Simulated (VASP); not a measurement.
CdAg: equation of state with PBE

The system is CdAg.

```
Cd Ag
1.0
     1.51070    0.87221    4.78339
    -1.51070    0.87221    4.78339
     0.00000   -1.74441    4.78339
Cd Ag
1 1
Direct
  0.50000 0.50000 0.50000
  0.00000 0.00000 0.00000
```

The cell comes from a database or a generator and needn't be the stable form of this composition.

```yaml
Program: VASP 6.6.1
Task: equation of state
Functional: PBE
Potentials_or_basis: VASP PAW PBE potentials, release 64 (Cd, Ag)
Cutoff: 520 eV
k_mesh: 10 × 10 × 10
Occupations: fermi-dirac, width 0.05 eV
Spin: no spin polarisation
```

```yaml
Equilibrium_volume: 19.62 Å³/atom
Bulk_modulus_at_fixed_shape_and_positions: 70 GPa
Pressure_derivative_of_the_bulk_modulus: 5.8
```

Energy against volume, from the lowest point:
| volume (Å³/atom) | energy (meV/atom) |
| --- | --- |
| 17.774 | 47.59 |
| 18.152 | 28.68 |
| 18.530 | 15.08 |
| 18.908 | 6.13 |
| 19.287 | 1.27 |
| 19.665 | 0.00 |
| 20.043 | 1.88 |

All runs of the series together: 8.8 min on 1 thread of Intel(R) Xeon(R) Platinum 8559C (Emerald Rapids) (shared host).

Caveat: the cell was scaled at fixed shape and fractional positions, which overstates the stiffness of a crystal with free parameters, most of all of layers and chains.
